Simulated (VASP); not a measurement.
Set up this calculation in VASP 6.6.1, as the native input.

| Item | Value |
| --- | --- |
| Task | single point |
| Functional | LDA |
| Potentials or basis | VASP PAW LDA potentials, release 64 (Sr_sv, F, Cl) |
| Cutoff | 520 eV |
| k mesh | 2 × 2 × 2 |
| Occupations | gaussian, width 0.1 eV |
| Spin | no spin polarisation |
| Dipole correction | no |
| Further INCAR settings | LREAL = Auto; ALGO = Fast; EDIFF = 1e-07; NBANDS = 110 |

The structure of Sr8Cl7F8 (a cell with a defect) lies in POSCAR:

```
Sr8Cl7F8
1.0
    8.2561700200      0.0000000000      0.0000000000
    0.0000000000      8.2561700200      0.0000000000
    0.0000000000      0.0000000000      6.9615847900
Sr F Cl
8 8 7
Direct
    0.1225037757      0.1255195808      0.2008634589
    0.3835934813      0.3663710889      0.8245076621
    0.1164077287      0.6335372197      0.1750447688
    0.3775017947      0.8743911502      0.7987067841
    0.6301628948      0.1197899265      0.1998079521
    0.8755592463      0.3724555081      0.7987093697
    0.6244342095      0.6274540117      0.2008756687
    0.8698409774      0.8801154751      0.7997520921
    0.3766211200      0.1196017036      0.0090493762
    0.1249085227      0.3748594073     -0.0002375896
    0.3750882059      0.6250480535     -0.0002183411
    0.1233836025      0.8803109653     -0.0094797380
    0.8756291334      0.1255733588     -0.0002128826
    0.6303562048      0.3733356983      0.0090635971
    0.8696492420      0.6265769706     -0.0095054506
    0.6243760712      0.8743314373     -0.0002355785
    0.1239933283      0.1181442482      0.6471754832
    0.2500059949      0.4999612399      0.4997771492
    0.3760313793      0.8817577621      0.3523755113
    0.6236676313      0.1263111101      0.6469093081
    0.8682138307      0.3739604432      0.3523621523
    0.6317956131      0.6259403558      0.6471922897
    0.8763367254      0.8735955028      0.3526561945
```

These files were run (other wordings do the same):

INCAR

```
PREC = Accurate ; ENCUT = 520
EDIFF = 1E-7 ; ISMEAR = 0
SIGMA = 0.1 ; LREAL = Auto
LASPH = True ; NELM = 100
ALGO = Fast ; ISIF = 2
LWAVE = False ; LCHARG = False
GGA = CA ; NBANDS = 110
```

KPOINTS

```
regular mesh
0
Gamma
  2 2 2
```

Potentials or basis: VASP PAW LDA potentials, release 64 (Sr_sv, F, Cl).

The run is started by

```bash
$ cat potpaw_LDA.64/Sr_sv/POTCAR potpaw_LDA.64/F/POTCAR potpaw_LDA.64/Cl/POTCAR > POTCAR
$ mpirun -np 1 vasp_std > vasp.out
```

It gave:

```yaml
Pressure: -2.4 GPa
Largest_force: 0.071 eV/Å
Band_gap_on_the_k_mesh: none (metal or under the smearing width)
```

Caveat: the k mesh is coarse (spacing up to 0.45 Å⁻¹), so the values aren't converged; an odd number of electrons without spin polarisation forces a metal; a magnetic or distorted state may lie lower.

Wall time 10 min on 1 thread of Intel(R) Xeon(R) 6975P-C (Granite Rapids), on a shared host, peak memory 0.53 GiB.
